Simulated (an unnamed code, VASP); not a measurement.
# SnTe in two plane-wave programs, part 2 of 2

Aim: how closely do two programs agree when they are given the same cell, functional and k mesh?  The cell is taken from a series of runs on this material, whose earlier steps may have relaxed or scaled it; both programs get it as it stands.

VASP 6.6.1 and the unnamed code.

So far: Set-up; the unnamed code: zone-centre phonons, PBEsol.

**3. VASP: zone-centre phonons, PBEsol**

Level of this step: PBEsol; plane waves and PAW (Sn_d, Te) (VASP).

The same cell, functional, mesh and smearing now go to VASP, with its own data sets and cutoff.

Lines of VASP's logs that name or quote its potential files are left out.

Contents of INCAR:

```
SYSTEM = SnTe
PREC = Accurate
ENCUT = 500
EDIFF = 1E-08
NELM = 120
ISMEAR = 1
SIGMA = 0.2
LREAL = .FALSE.
ALGO = Normal
GGA = PS
NBANDS = 26
LORBIT = 11
LWAVE = .FALSE.
LCHARG = .FALSE.
ISIF = 2
IBRION = 8
LASPH = .TRUE.
GGA_COMPAT = .FALSE.
KPAR = 2
```

Contents of POSCAR:

```
SnTe
1.0
    4.3041086218      0.0000000000      0.0000000000
   -2.1520543109      3.7274674072      0.0000000000
    0.0000000000      0.0000000000      7.8424907179
Sn Te
2 2
Direct
    0.0000000000      0.0000000000      0.5000000000
    0.0000000000      0.0000000000      0.0000000000
    0.3333333333      0.6666666667      0.2500000000
    0.6666666667      0.3333333333      0.7500000000
```

Contents of KPOINTS:

```
Automatic mesh
0
Gamma
12 12 6
0 0 0
```

Potentials, in the order of the species: Sn_d and Te (PBE family, release 64).

The run is started by

```console
$ mpirun -np 2 vasp_std
```

Numbers of over 12 decimals in the logs are rounded to 6 here.

Output:

```text
[banner, memory and clock lines left out]
running    2 mpi-ranks, on    1 nodes
 distrk:  each k-point on    1 cores,    2 groups
 distr:  one band on    1 cores,    1 groups

 POSCAR found type information on POSCAR SnTe
 POSCAR found :  2 types and       4 ions
|                                                                             |
|               ----> ADVICE to this user running VASP <----                  |
|                                                                             |
|     You enforced a specific xc type in the INCAR file but a different       |
|     [... a line on the potential file left out ...]
|     I HOPE YOU KNOW WHAT YOU ARE DOING!                                     |
|                                                                             |

 LDA part: xc-table for (Slater+PW92), standard interpolation
 POSCAR, INCAR and KPOINTS ok, starting setup
 FFT: planning ... GRIDC
 FFT: planning ... GRID_SOFT
 FFT: planning ... GRID
 WAVECAR not read
 entering main loop
       N       E                     dE             d eps       ncg     rms          rms(c)
DAV:   1     0.323175888493E+03    0.32318E+03   -0.18287E+04  3990   0.176E+03
DAV:   2     0.244782230375E+02   -0.29870E+03   -0.29355E+03  4026   0.435E+02
DAV:   3    -0.148163541774E+02   -0.39295E+02   -0.38576E+02  5056   0.147E+02
DAV:   4    -0.165036322615E+02   -0.16873E+01   -0.16704E+01  4456   0.315E+01
DAV:   5    -0.165704992738E+02   -0.66867E-01   -0.66840E-01  5970   0.642E+00    0.692E+00
DAV:   6    -0.164523470595E+02    0.11815E+00   -0.27807E-01  4966   0.360E+00    0.443E+00
DAV:   7    -0.164499467007E+02    0.24004E-02   -0.14623E-01  4702   0.198E+00    0.452E-01
DAV:   8    -0.164453774438E+02    0.45693E-02   -0.30578E-02  4604   0.120E+00    0.392E-01
DAV:   9    -0.164457089556E+02   -0.33151E-03   -0.17563E-03  4896   0.258E-01    0.178E-01
DAV:  10    -0.164456481045E+02    0.60851E-04   -0.33220E-04  5156   0.137E-01    0.903E-02
DAV:  11    -0.164456479426E+02    0.16190E-06   -0.31128E-05  4598   0.266E-02    0.621E-02
DAV:  12    -0.164456485334E+02   -0.59086E-06   -0.28628E-06  5156   0.990E-03    0.340E-02
DAV:  13    -0.164456489081E+02   -0.37469E-06   -0.14744E-06  4734   0.794E-03    0.162E-03
DAV:  14    -0.164456489775E+02   -0.69396E-07   -0.13495E-07  3596   0.195E-03    0.323E-03
DAV:  15    -0.164456489152E+02    0.62343E-07   -0.46859E-08  3534   0.147E-03    0.932E-04
DAV:  16    -0.164456489085E+02    0.66593E-08   -0.42868E-09  2164   0.388E-04
   1 F= -.16445649E+02 E0= -.16445262E+02  d E =-.116124E-02
 Linear response reoptimize wavefunctions to high precision
DAV:   1    -0.164456488981E+02    0.10423E-07   -0.13444E-09  2206   0.274E-04
DAV:   2    -0.164456488981E+02   -0.28194E-10   -0.38400E-10  2154   0.161E-04
 Linear response DOF=           4
 Linear response progress:
  Degree of freedom:   1/  4
       N       E                     dE             d eps       ncg     rms          rms(c)
RMM:   1    -0.214711453029E+00   -0.21471E+00    0.30737E-01 15711   0.908E+00
RMM:   2    -0.219696366200E+00   -0.49849E-02   -0.13734E-02 22362   0.758E-01    0.572E-02
RMM:   3    -0.219620897656E+00    0.75469E-04   -0.10257E-03 23964   0.221E-01    0.262E-02
RMM:   4    -0.219474455140E+00    0.14644E-03   -0.94888E-05 24257   0.616E-02    0.128E-02
RMM:   5    -0.219424813036E+00    0.49642E-04   -0.16759E-05 24343   0.208E-02    0.370E-03
RMM:   6    -0.219423861854E+00    0.95118E-06   -0.43466E-06 24857   0.638E-03    0.110E-03
RMM:   7    -0.219430683104E+00   -0.68213E-05   -0.20044E-06 25822   0.238E-03    0.401E-04
RMM:   8    -0.219429933891E+00    0.74921E-06    0.79679E-07 24990   0.890E-04    0.276E-04
RMM:   9    -0.219429842611E+00    0.91280E-07   -0.43074E-07 25079   0.463E-04    0.499E-05
RMM:  10    -0.219429591035E+00    0.25158E-06   -0.43542E-07 26173   0.213E-04    0.996E-06
RMM:  11    -0.219429553685E+00    0.37349E-07    0.27345E-08 26378   0.112E-04    0.367E-06
RMM:  12    -0.219429593970E+00   -0.40285E-07   -0.33982E-08 26144   0.669E-05    0.114E-06
RMM:  13    -0.219429598547E+00   -0.45768E-08   -0.48902E-08 23837   0.448E-05    0.807E-07
 first order change of Fermi-energy  -0.12709E-04
 force on displaced ion       1 direction 1 :  -1.554   0.000   0.000
 Linear response progress:
  Degree of freedom:   2/  4
       N       E                     dE             d eps       ncg     rms          rms(c)
RMM:   1    -0.227430716839E+00   -0.22743E+00    0.27602E-01  6581   0.873E+00
RMM:   2    -0.231788445605E+00   -0.43577E-02   -0.13750E-02  9245   0.772E-01    0.108E-01
RMM:   3    -0.231599412587E+00    0.18903E-03   -0.13801E-03  9864   0.226E-01    0.819E-02
RMM:   4    -0.231469595869E+00    0.12982E-03   -0.63394E-05 10127   0.627E-02    0.418E-02
RMM:   5    -0.231449176594E+00    0.20419E-04   -0.63557E-05  9847   0.241E-02    0.534E-03
RMM:   6    -0.231461654694E+00   -0.12478E-04   -0.28802E-05 10751   0.734E-03    0.258E-03
RMM:   7    -0.231478761010E+00   -0.17106E-04   -0.10187E-05 10238   0.298E-03    0.570E-04
RMM:   8    -0.231475077496E+00    0.36835E-05   -0.14569E-06 10485   0.115E-03    0.337E-04
RMM:   9    -0.231475024063E+00    0.53433E-07   -0.35376E-06 10333   0.565E-04    0.733E-05
RMM:  10    -0.231474737270E+00    0.28679E-06   -0.59400E-07 10851   0.230E-04    0.243E-05
RMM:  11    -0.231474845063E+00   -0.10779E-06    0.79266E-07 10644   0.112E-04    0.684E-06
RMM:  12    -0.231474893364E+00   -0.48301E-07    0.24621E-07 10939   0.644E-05    0.445E-06
RMM:  13    -0.231474933622E+00   -0.40258E-07   -0.79722E-08 10281   0.414E-05    0.178E-06
RMM:  14    -0.231474900538E+00    0.33084E-07    0.29406E-07 10065   0.315E-05    0.728E-07
RMM:  15    -0.231474901410E+00   -0.87220E-09    0.30455E-07  7711   0.264E-05    0.327E-07
RMM:  16    -0.231474905252E+00   -0.38425E-08    0.25061E-07  6509   0.241E-05    0.252E-07
RMM:  17    -0.231474925999E+00   -0.20746E-07    0.66064E-08  6240   0.231E-05    0.746E-08
 first order change of Fermi-energy   0.17575E-04
 force on displaced ion       1 direction 3 :   0.000  -0.000  -4.110
 Linear response progress:
  Degree of freedom:   3/  4
       N       E                     dE             d eps       ncg     rms          rms(c)
RMM:   1    -0.469129264031E-01   -0.46913E-01    0.56484E-02 30723   0.793E-01
RMM:   2    -0.464764152192E-01    0.43651E-03   -0.23493E-03 25559   0.220E-01    0.478E-02
RMM:   3    -0.465853091840E-01   -0.10889E-03   -0.16516E-04 28972   0.619E-02    0.343E-02
RMM:   4    -0.467027911550E-01   -0.11748E-03   -0.83946E-07 28562   0.234E-02    0.780E-03
RMM:   5    -0.467246553028E-01   -0.21864E-04    0.31524E-06 29727   0.613E-03    0.225E-03
RMM:   6    -0.467215912807E-01    0.30640E-05   -0.15991E-06 29244   0.152E-03    0.550E-04
RMM:   7    -0.467212122716E-01    0.37901E-06   -0.56577E-07 31596   0.443E-04    0.181E-04
RMM:   8    -0.467213444480E-01   -0.13218E-06   -0.59040E-08 29286   0.174E-04    0.270E-05
RMM:   9    -0.467212065630E-01    0.13788E-06    0.25842E-07 30413   0.592E-05    0.101E-05
RMM:  10    -0.467212239959E-01   -0.17433E-07    0.10488E-08 30833   0.283E-05    0.322E-06
RMM:  11    -0.467212215596E-01    0.24363E-08    0.41266E-08 31662   0.174E-05    0.110E-06
 first order change of Fermi-energy  -0.13872E-04
 force on displaced ion       3 direction 1 :  -2.594  -0.001   0.000
 Linear response progress:
  Degree of freedom:   4/  4
       N       E                     dE             d eps       ncg     rms          rms(c)
RMM:   1    -0.623600553886E-01   -0.62360E-01    0.74212E-02 13878   0.840E-01
RMM:   2    -0.614854410847E-01    0.87461E-03   -0.36223E-03  8759   0.335E-01    0.697E-02
RMM:   3    -0.612727648654E-01    0.21268E-03    0.16015E-03  8891   0.132E-01    0.441E-02
RMM:   4    -0.615216300248E-01   -0.24887E-03   -0.56790E-05  8877   0.414E-02    0.198E-02
RMM:   5    -0.615863372129E-01   -0.64707E-04   -0.18992E-04  9792   0.185E-02    0.332E-03
RMM:   6    -0.615780207733E-01    0.83164E-05   -0.10107E-04  9204   0.681E-03    0.160E-03
RMM:   7    -0.615741657665E-01    0.38550E-05   -0.59315E-05  9277   0.254E-03    0.295E-04
RMM:   8    -0.615709357942E-01    0.32300E-05   -0.32013E-05  9695   0.111E-03    0.153E-04
RMM:   9    -0.615695222738E-01    0.14135E-05   -0.16281E-05 10192   0.551E-04    0.516E-05
RMM:  10    -0.615680757207E-01    0.14466E-05   -0.12715E-06 10207   0.153E-04    0.157E-05
RMM:  11    -0.615679299205E-01    0.14580E-06   -0.51171E-07  9914   0.608E-05    0.647E-06
RMM:  12    -0.615679064749E-01    0.23446E-07   -0.25915E-07 10662   0.301E-05    0.166E-06
RMM:  13    -0.615678967967E-01    0.96782E-08   -0.82246E-08  9424   0.193E-05    0.889E-07
 first order change of Fermi-energy  -0.44694E-04
 force on displaced ion       3 direction 3 :   0.000  -0.000  -2.615
 Linear response finished
```

Parts of OUTCAR (step 3):

```text
ion  position               nearest neighbor table
   1  0.000  0.000  0.500-   3 3.17   4 3.17   4 3.17   3 3.17   4 3.17   3 3.17
   2  0.000  0.000  0.000-   3 3.17   4 3.17   4 3.17   3 3.17   4 3.17   3 3.17
   3  0.333  0.667  0.250-   1 3.17   2 3.17   1 3.17   2 3.17   1 3.17   2 3.17
   4  0.667  0.333  0.750-   1 3.17   2 3.17   1 3.17   2 3.17   1 3.17   2 3.17

  LATTYP: Found a hexagonal cell.
 ALAT       =     4.3041086218
 C/A-ratio  =     1.8220940518

 Subroutine GETGRP returns: Found 24 space group operations
 (whereof 12 operations were pure point group operations)

The static configuration has the point symmetry D_3d.
 The point group associated with its full space group is D_6h.

 Found     76 irreducible k-points:

   k-points           NKPTS =     76   k-points in BZ     NKDIM =     76   number of bands    NBANDS=     26

   dimension x,y,z NGX =    32 NGY =   32 NGZ =   60
   dimension x,y,z NGXF=    64 NGYF=   64 NGZF=  120

   ENCUT  =  500.0 eV  36.75 Ry    6.06 a.u.   7.85  7.85 14.30*2*pi/ulx,y,z

   NELECT =      40.0000    total number of electrons

 k-points in reciprocal lattice and weights: Automatic mesh
   0.00000000  0.00000000  0.00000000       0.001
   0.08333333 -0.00000000  0.00000000       0.007
   0.16666667 -0.00000000  0.00000000       0.007
   0.25000000  0.00000000  0.00000000       0.007
   0.33333333  0.00000000  0.00000000       0.007
   0.41666667  0.00000000  0.00000000       0.007
   0.50000000  0.00000000  0.00000000       0.003
   0.08333333  0.08333333  0.00000000       0.007
   0.16666667  0.08333333  0.00000000       0.014
[...]
0.33333333  0.25000000  0.50000000       0.014
   0.33333333  0.33333333  0.50000000       0.002

 average (electrostatic) potential at core
       1-100.4797       2-100.4797       3 -87.7437       4 -87.7437

  Total        0.0021821      0.0021821      0.0176936     -0.0000000      0.0000000      0.0000000
  in kB        0.0277869      0.0277869      0.2253079     -0.0000000      0.0000000      0.0000000
  external PRESSURE =       0.0936272 kB  Pullay stress =       0.0000000 kB

  energy-cutoff  :      500.00
  volume of cell :      125.82
      direct lattice vectors                 reciprocal lattice vectors
     4.304108622  0.000000000  0.000000000     0.232336144  0.134139335  0.000000000
    -2.152054311  3.727467407  0.000000000     0.000000000  0.268278670  0.000000000
     0.000000000  0.000000000  7.842490718     0.000000000  0.000000000  0.127510511

 POSITION                                       TOTAL-FORCE (eV/Angst)
 -----------------------------------------------------------------------------------
      0.00000      0.00000      3.92125         0.000000      0.000000      0.000000
      0.00000      0.00000      0.00000         0.000000      0.000000      0.000000
     -0.00000      2.48498      1.96062         0.000000     -0.000000      0.000000
      2.15205      1.24249      5.88187        -0.000000      0.000000     -0.000000
 -----------------------------------------------------------------------------------
    total drift:                                0.000000     -0.000000      0.000000

 Eigenvectors and eigenvalues of the dynamical matrix
 ----------------------------------------------------

   1 f  =    4.087454 THz    25.682231 2PiTHz  136.342788 cm-1    16.904344 meV
             X         Y         Z           dx          dy          dz
      0.000000  0.000000  3.921245     0.000000   -0.000000   -0.707107
      0.000000  0.000000  0.000000    -0.000000    0.000000    0.707107
     -0.000000  2.484978  1.960623    -0.000000   -0.000000   -0.000000
      2.152054  1.242489  5.881868     0.000000    0.000000   -0.000000

   2 f  =    3.138171 THz    19.717710 2PiTHz  104.678119 cm-1    12.978427 meV
             X         Y         Z           dx          dy          dz
      0.000000  0.000000  3.921245    -0.000000   -0.000000    0.000000
      0.000000  0.000000  0.000000    -0.000000   -0.000000    0.000000
     -0.000000  2.484978  1.960623    -0.000000   -0.000000    0.707107
      2.152054  1.242489  5.881868     0.000000    0.000000   -0.707107

   3 f  =    2.632445 THz    16.540140 2PiTHz   87.808916 cm-1    10.886913 meV
             X         Y         Z           dx          dy          dz
      0.000000  0.000000  3.921245     0.000000   -0.000000    0.000000
      0.000000  0.000000  0.000000     0.000000   -0.000000    0.000000
     -0.000000  2.484978  1.960623    -0.000000    0.707107   -0.000000
      2.152054  1.242489  5.881868     0.000000   -0.707107   -0.000000

   4 f  =    2.632445 THz    16.540140 2PiTHz   87.808916 cm-1    10.886913 meV
             X         Y         Z           dx          dy          dz
      0.000000  0.000000  3.921245    -0.000000    0.000000   -0.000000
      0.000000  0.000000  0.000000    -0.000000   -0.000000    0.000000
     -0.000000  2.484978  1.960623     0.707107    0.000000    0.000000
      2.152054  1.242489  5.881868    -0.707107   -0.000000   -0.000000

   5 f  =    2.498461 THz    15.698293 2PiTHz   83.339685 cm-1    10.332799 meV
             X         Y         Z           dx          dy          dz
      0.000000  0.000000  3.921245     0.000000    0.509139    0.000000
      0.000000  0.000000  0.000000     0.000000    0.509139    0.000000
     -0.000000  2.484978  1.960623    -0.000000   -0.490691   -0.000000
      2.152054  1.242489  5.881868    -0.000000   -0.490691   -0.000000

   6 f  =    2.498461 THz    15.698293 2PiTHz   83.339685 cm-1    10.332799 meV
             X         Y         Z           dx          dy          dz
      0.000000  0.000000  3.921245     0.509139   -0.000000    0.000000
      0.000000  0.000000  0.000000     0.509139   -0.000000   -0.000000
     -0.000000  2.484978  1.960623    -0.490691    0.000000    0.000000
      2.152054  1.242489  5.881868    -0.490691    0.000000   -0.000000

   7 f  =    1.778879 THz    11.177025 2PiTHz   59.337011 cm-1     7.356848 meV
             X         Y         Z           dx          dy          dz
      0.000000  0.000000  3.921245    -0.000002    0.707107   -0.000000
      0.000000  0.000000  0.000000     0.000002   -0.707107    0.000000
     -0.000000  2.484978  1.960623    -0.000000   -0.000000    0.000000
      2.152054  1.242489  5.881868    -0.000000   -0.000000   -0.000000

   8 f  =    1.778879 THz    11.177025 2PiTHz   59.337011 cm-1     7.356848 meV
             X         Y         Z           dx          dy          dz
      0.000000  0.000000  3.921245     0.707107    0.000002   -0.000000
      0.000000  0.000000  0.000000    -0.707107   -0.000002    0.000000
     -0.000000  2.484978  1.960623    -0.000000   -0.000000    0.000000
      2.152054  1.242489  5.881868    -0.000000   -0.000000   -0.000000

   9 f  =    0.619368 THz     3.891602 2PiTHz   20.659885 cm-1     2.561498 meV
             X         Y         Z           dx          dy          dz
      0.000000  0.000000  3.921245     0.000000    0.000000   -0.530379
      0.000000  0.000000  0.000000     0.000000    0.000000   -0.530379
     -0.000000  2.484978  1.960623     0.000000    0.000000    0.467651
      2.152054  1.242489  5.881868     0.000000    0.000000    0.467651

  10 f/i=    0.000996 THz     0.006260 2PiTHz    0.033232 cm-1     0.004120 meV
             X         Y         Z           dx          dy          dz
      0.000000  0.000000  3.921245     0.482044    0.091715    0.000000
      0.000000  0.000000  0.000000     0.482044    0.091715    0.000000
     -0.000000  2.484978  1.960623     0.500166    0.095163    0.000000
      2.152054  1.242489  5.881868     0.500166    0.095163    0.000000

  11 f/i=    0.000996 THz     0.006260 2PiTHz    0.033232 cm-1     0.004120 meV
             X         Y         Z           dx          dy          dz
      0.000000  0.000000  3.921245    -0.091715    0.482044    0.000000
      0.000000  0.000000  0.000000    -0.091715    0.482044    0.000000
     -0.000000  2.484978  1.960623    -0.095163    0.500166    0.000000
      2.152054  1.242489  5.881868    -0.095163    0.500166    0.000000

  12 f/i=    0.027716 THz     0.174143 2PiTHz    0.924498 cm-1     0.114623 meV
             X         Y         Z           dx          dy          dz
      0.000000  0.000000  3.921245     0.000000   -0.000000    0.467651
      0.000000  0.000000  0.000000     0.000000   -0.000000    0.467651
     -0.000000  2.484978  1.960623     0.000000   -0.000000    0.530379
      2.152054  1.242489  5.881868     0.000000   -0.000000    0.530379

 ELASTIC MODULI CONTR FROM IONIC RELAXATION (kBar)
 Direction    XX          YY          ZZ          XY          YZ          ZX
 --------------------------------------------------------------------------------
 XX        -119.2284    119.2284     -0.0000     -0.0000      0.0000      0.0000
 YY         119.2284   -119.2284      0.0000      0.0000     -0.0000      0.0000
 ZZ          -0.0000      0.0000     -0.0000      0.0000      0.0000      0.0000
 XY          -0.0000      0.0000      0.0000   -119.2284     -0.0000      0.0000
 YZ           0.0000     -0.0000      0.0000     -0.0000     -0.0000      0.0000
 ZX           0.0000      0.0000      0.0000      0.0000      0.0000      0.0000
 --------------------------------------------------------------------------------
```

Energies printed during the response cycles are not total energies of the cell. The PAW data sets were made with PBE, which is usual practice but a small mismatch for other functionals.

**4. Differences**

Known differences besides the PAW data sets themselves: the data sets hold 60 valence electrons in the unnamed code (PAW soft_1 files) and 40 in VASP; the cutoff is 420 eV in the unnamed code and 500 eV in VASP; the unnamed code makes its cores anew for this functional, VASP keeps those of its PBE data sets. Total energies have different zeros and are not compared.

Compared:

```tsv
quantity	unnamed code	VASP	difference
mode 4 (cm⁻¹)	13.1	20.7	-7.6
mode 5 to 6 (cm⁻¹)	58.8	59.3	-0.87 %
mode 7 to 8 (cm⁻¹)	82.3	83.3	-1.25 %
mode 9 to 10 (cm⁻¹)	87.6	87.8	-0.24 %
mode 11 (cm⁻¹)	104.2	104.7	-0.49 %
mode 12 (cm⁻¹)	135.6	136.3	-0.57 %
```

**5. Summary of results**

```
difference in mode 4 (zone-centre phonons, PBEsol)      : -7.6 cm⁻¹
difference in mode 7 to 8 (zone-centre phonons, PBEsol) : -1.2 %
```

In words: The difference in mode 4 is -7.6 cm⁻¹ (zone-centre phonons, PBEsol). Among the rows given in per cent, the largest difference of the zone-centre phonons, PBEsol pair is in mode 7 to 8, -1.2 %. No further run was made for the zone-centre phonons, PBEsol pair; the unlike valence counts (60 against 40 electrons) are a candidate cause, untested here. How closely two codes agree says nothing of how well the functional describes the real material.

[Lines on the potential files, build, host, timing and source positions are cut from VASP's logs without a mark.]

[Logs are printed without paths, hosts, clocks, repeated set-up lines and the standing remarks that a program may print on its own settings, such as how far it seeks lower states.]

[Hosts, paths, dates, database ids (printed as entryN), source tags and the programs' standing remarks are cut or masked in the printed files.]
